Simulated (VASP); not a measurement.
# RhN2 in VASP: a series of runs, part 3 of 3

VASP 6.6.1.

### 6 Single point, PBEsol

Input file INCAR:

```
PREC = Accurate ; ENCUT = 520
EDIFF = 1E-6 ; ISMEAR = -1
SIGMA = 0.1 ; LREAL = False
LASPH = True ; NELM = 60
ALGO = Normal ; ISIF = 2
LWAVE = False ; LCHARG = False
GGA = PS ; NBANDS = 34
```

Input file KPOINTS:

```
Automatic mesh
0
Gamma
  6 5 8
```

Input file POSCAR:

```
RhN2
1.0
    4.0875420000      0.0000000000      0.0000000000
    0.0000000000      4.9176890000      0.0000000000
    0.0000000000      0.0000000000      2.8345250000
Rh N
2 4
Direct
    0.5000000000      0.5000000000      0.5000000000
    0.0000000000      0.0000000000      0.0000000000
    0.3785140000      0.9149360000      0.5000000000
    0.6214860000      0.0850640000      0.5088198199
    0.1214860000      0.4149360000      0.0000000000
    0.8785140000      0.5850640000      0.0000000000
```

Potentials or basis: VASP PAW PBE potentials, release 64 (Rh_pv, N).

On the command line:

```console
$ cat potpaw_PBE.64/Rh_pv/POTCAR potpaw_PBE.64/N/POTCAR > POTCAR
$ mpirun -np 1 vasp_std > vasp.out
```

OUTCAR:

```text
PREC = Accurate
   ENCUT = 520
   EDIFF = 1E-6
   ISMEAR = -1
   LREAL = False
   LASPH = True
   NELM = 60
   ISIF = 2
   GGA = PS

 ion  position               nearest neighbor table
   1  0.500  0.500  0.500-   3 2.10   4 2.10   5 2.14   6 2.14   5 2.14   6 2.14
   2  0.000  0.000  0.000-   5 2.10   6 2.10   4 2.12   3 2.14   3 2.14   4 2.16
   3  0.379  0.915  0.500-   4 1.30   1 2.10   2 2.14   2 2.14
   4  0.621  0.085  0.509-   3 1.30   1 2.10   2 2.12   2 2.16
   5  0.121  0.415  0.000-   6 1.30   2 2.10   1 2.14   1 2.14
   6  0.879  0.585  0.000-   5 1.30   2 2.10   1 2.14   1 2.14

  LATTYP: Found a simple orthorhombic cell.
 ALAT       =     2.8345250000
 B/A-ratio  =     1.4420553708
 C/A-ratio  =     1.7349252520

  Lattice vectors:

 A1 = (   0.0000000000,   0.0000000000,   2.8345250000)
 A2 = (   4.0875420000,   0.0000000000,   0.0000000000)
 A3 = (   0.0000000000,   4.9176890000,   0.0000000000)

Analysis of symmetry for initial positions (statically):
=====================================================================
 Subroutine PRICEL returns:
 Original cell was already a primitive cell.

 Routine SETGRP: Setting up the symmetry group for a
 simple orthorhombic supercell.

 Subroutine GETGRP returns: Found  1 space group operations
 (whereof  1 operations were pure point group operations)
 out of a pool of  8 trial point group operations.

The static configuration has the point symmetry C_1 .

Analysis of symmetry for dynamics (positions and initial velocities):
=====================================================================
 Subroutine PRICEL returns:
 Original cell was already a primitive cell.

 Routine SETGRP: Setting up the symmetry group for a
 simple orthorhombic supercell.

 Subroutine GETGRP returns: Found  1 space group operations
 (whereof  1 operations were pure point group operations)
 out of a pool of  8 trial point group operations.

[... 128 lines left out ...]
     AMIX_MAG =   1.60;   BMIX_MAG =  1.00
  volume/ion in A,a.u.               =       9.50        64.08
  Fermi-wavevector in a.u.,A,eV,Ry     =   1.567342  2.961846 33.423520  2.456559
  Thomas-Fermi vector in A             =   2.669536
   LORBIT       =      0    0 simple, 1 ext, 2 COOP (PROOUT), +10 PAW based schemes
   GGA     = PS    functional components
   LHFCALC =     F    Hartree Fock is set to
   AEXX    =    0.0000 exact exchange contribution
   IVDW    =     0    specifies the selected vdW correction
   LEPSILON=     F    determine dielectric tensor
   LRPA    =     F    only Hartree local field effects (RPA)
 non-spin polarized calculation
  energy-cutoff  :      520.00
  volume of cell :       56.98
 maximum number of plane-waves:      1554
   NGX = 15   NGY = 19   NGZ = 11

 number of electron      50.0000005 magnetization

 Free energy of the ion-electron system (eV)
  ---------------------------------------------------
  ext. energy  EPLUGINS =         0.00000000
  ---------------------------------------------------
  free energy    TOTEN  =       -49.57261304 eV

  energy without entropy =      -49.47234226  energy(sigma->0) =      -49.52247765

 E-fermi :   8.8391     XC(G=0): -13.1397

 val. band max:        8.8356713513   @ k =  -0.3333   0.4000  -0.2500
 cond. band min:       8.8455486781   @ k =   0.3333  -0.4000  -0.2500
 fundamental gap:      0.0098773268
 Fermi energy:         8.8391282810

 k-point     1 :       0.0000    0.0000    0.0000
  band No.  band energies     occupation
      1     -38.0982      2.00000
      2     -38.0894      2.00000
      3     -38.0220      2.00000
      4     -38.0123      2.00000
      5     -37.9068      2.00000
      6     -37.8818      2.00000
[... 877 lines left out ...]
     33      18.3036      0.00000
     34      20.2635      0.00000

 [... further k-points ...]

------------------------ aborting loop because EDIFF is reached ----------------------------------------

  FORCE on cell =-STRESS in cart. coord.  units (eV):
  Direction    XX          YY          ZZ          XY          YZ          ZX
  --------------------------------------------------------------------------------------
  -------------------------------------------------------------------------------------
  Total       -4.9380130     -4.7705055     -4.0843321     -0.0056157     -0.0487111     -0.0615188
  in kB     -138.8542685   -134.1440458   -114.8492195     -0.1579098     -1.3697312     -1.7298747
  external PRESSURE =    -129.2825113 kB  Pullay stress =       0.0000000 kB

 VOLUME and BASIS-vectors are now :
 -----------------------------------------------------------------------------
  energy-cutoff  :      520.00
  volume of cell :       56.98
      direct lattice vectors                 reciprocal lattice vectors
     4.087542000  0.000000000  0.000000000     0.244645804  0.000000000  0.000000000
     0.000000000  4.917689000  0.000000000     0.000000000  0.203347548  0.000000000
     0.000000000  0.000000000  2.834525000     0.000000000  0.000000000  0.352792796

 POSITION                                       TOTAL-FORCE (eV/Angst)
 -----------------------------------------------------------------------------------
      2.04377      2.45884      1.41726         0.000642      0.000278      0.072262
      0.00000      0.00000      0.00000         0.003334     -0.000453      0.084263
      1.54719      4.49937      1.41726        -0.223081     -0.130887      0.031652
      2.54035      0.41832      1.44226         0.219410      0.130586     -0.192591
      0.49658      2.04053      0.00000         0.232050     -0.132512      0.000106
      3.59096      2.87716      0.00000        -0.232354      0.132987      0.004308
 -----------------------------------------------------------------------------------
    total drift:                               -0.000086      0.000074      0.000017

  FREE ENERGIE OF THE ION-ELECTRON SYSTEM (eV)
  ---------------------------------------------------
  free  energy   TOTEN  =       -49.5726130398 eV

  energy  without entropy=      -49.4723422640  energy(sigma->0) =      -49.52247765
```

OSZICAR:

```text
N       E                     dE             d eps       ncg     rms          rms(c)
DAV:   1     0.521480143043E+03    0.52148E+03   -0.29142E+04  8344   0.158E+03
DAV:   2    -0.272025469617E+02   -0.54868E+03   -0.52511E+03  9340   0.476E+02
DAV:   3    -0.545399910321E+02   -0.27337E+02   -0.26691E+02  9850   0.111E+02
DAV:   4    -0.549163312637E+02   -0.37634E+00   -0.37525E+00  9584   0.136E+01
DAV:   5    -0.549221703969E+02   -0.58391E-02   -0.58344E-02  9866   0.158E+00    0.283E+01
DAV:   6    -0.543761727397E+02    0.54600E+00   -0.32819E+01  9736   0.522E+01    0.232E+01
DAV:   7    -0.495337840062E+02    0.48424E+01   -0.11981E+01  9302   0.350E+01    0.808E+00
DAV:   8    -0.496076741372E+02   -0.73890E-01   -0.15102E+00  9428   0.627E+00    0.353E+00
DAV:   9    -0.495732132681E+02    0.34461E-01   -0.71649E-02  9398   0.242E+00    0.430E-01
DAV:  10    -0.495733798922E+02   -0.16662E-03   -0.20451E-02  9570   0.982E-01    0.345E-01
DAV:  11    -0.495728099538E+02    0.56994E-03   -0.42607E-03  9728   0.458E-01    0.174E-01
DAV:  12    -0.495726282188E+02    0.18173E-03   -0.68428E-04  9432   0.226E-01    0.451E-02
DAV:  13    -0.495726124618E+02    0.15757E-04   -0.62059E-05  9690   0.638E-02    0.953E-03
DAV:  14    -0.495726130398E+02   -0.57794E-06   -0.43612E-06  8320   0.147E-02
   1 F= -.49572613E+02 E0= -.49522478E+02  d E =-.100271E+00
```

stdout:

```text
POSCAR found type information on POSCAR RhN
 POSCAR found :  2 types and       6 ions
 scaLAPACK will be used
 -----------------------------------------------------------------------------
|                                                                             |
|                                                                             |
|     You enforced a specific xc type in the INCAR file but a different       |
|     I HOPE YOU KNOW WHAT YOU ARE DOING!                                     |
|                                                                             |
 -----------------------------------------------------------------------------

 LDA part: xc-table for (Slater+PW92), standard interpolation
 POSCAR, INCAR and KPOINTS ok, starting setup
 FFT: planning ... GRIDC
 FFT: planning ... GRID_SOFT
 FFT: planning ... GRID
 WAVECAR not read
 entering main loop
```

Wall time 5.1 min (1 thread of Intel Xeon 8259CL, shared host); peak memory 0.31 GiB.

Results:

| Item | Value |
| --- | --- |
| Free energy | -49.5726 eV |
| Pressure | -12.9 GPa |
| Largest force | 0.320 eV/Å |
| Band gap on the k mesh | zero (bands 25 and 26 overlap by 2.07 eV) |

Forces on the atoms (eV/Å):
```
Rh   0.001  0.000  0.072
Rh   0.003  0.000  0.084
N   -0.223 -0.131  0.032
N    0.219  0.131 -0.193
N    0.232 -0.133  0.000
N   -0.232  0.133  0.004
```

Caveat: the cell stands under tension; the PAW data sets were made with another functional, which shifts forces and pressure a little.

### 7 Overview

| cell | gap on the mesh (eV) | pressure (GPa) | largest force (eV/Å) |
| --- | --- | --- | --- |
| as given, atomic positions A | none | -12.9 | 0.44 |
| as given, atomic positions B | none | -12.9 | 0.27 |
| as given, atomic positions C | none | -12.9 | 0.44 |
| as given, atomic positions D | none | -12.9 | 0.32 |
| as given, atomic positions E | none | -12.9 | 0.32 |

Alike in all rows: task single point; level PBEsol; potentials or basis VASP PAW PBE potentials, release 64 (Rh_pv, N); no spin polarisation; k mesh 6 × 5 × 8; cutoff (eV) 520; smearing fermi-dirac 0.1 eV.

Caveats: the cell stands under tension; the PAW data sets were made with another functional, which shifts forces and pressure a little.

Total energies depend on the potentials used, so only differences within one code and one set of settings carry meaning.
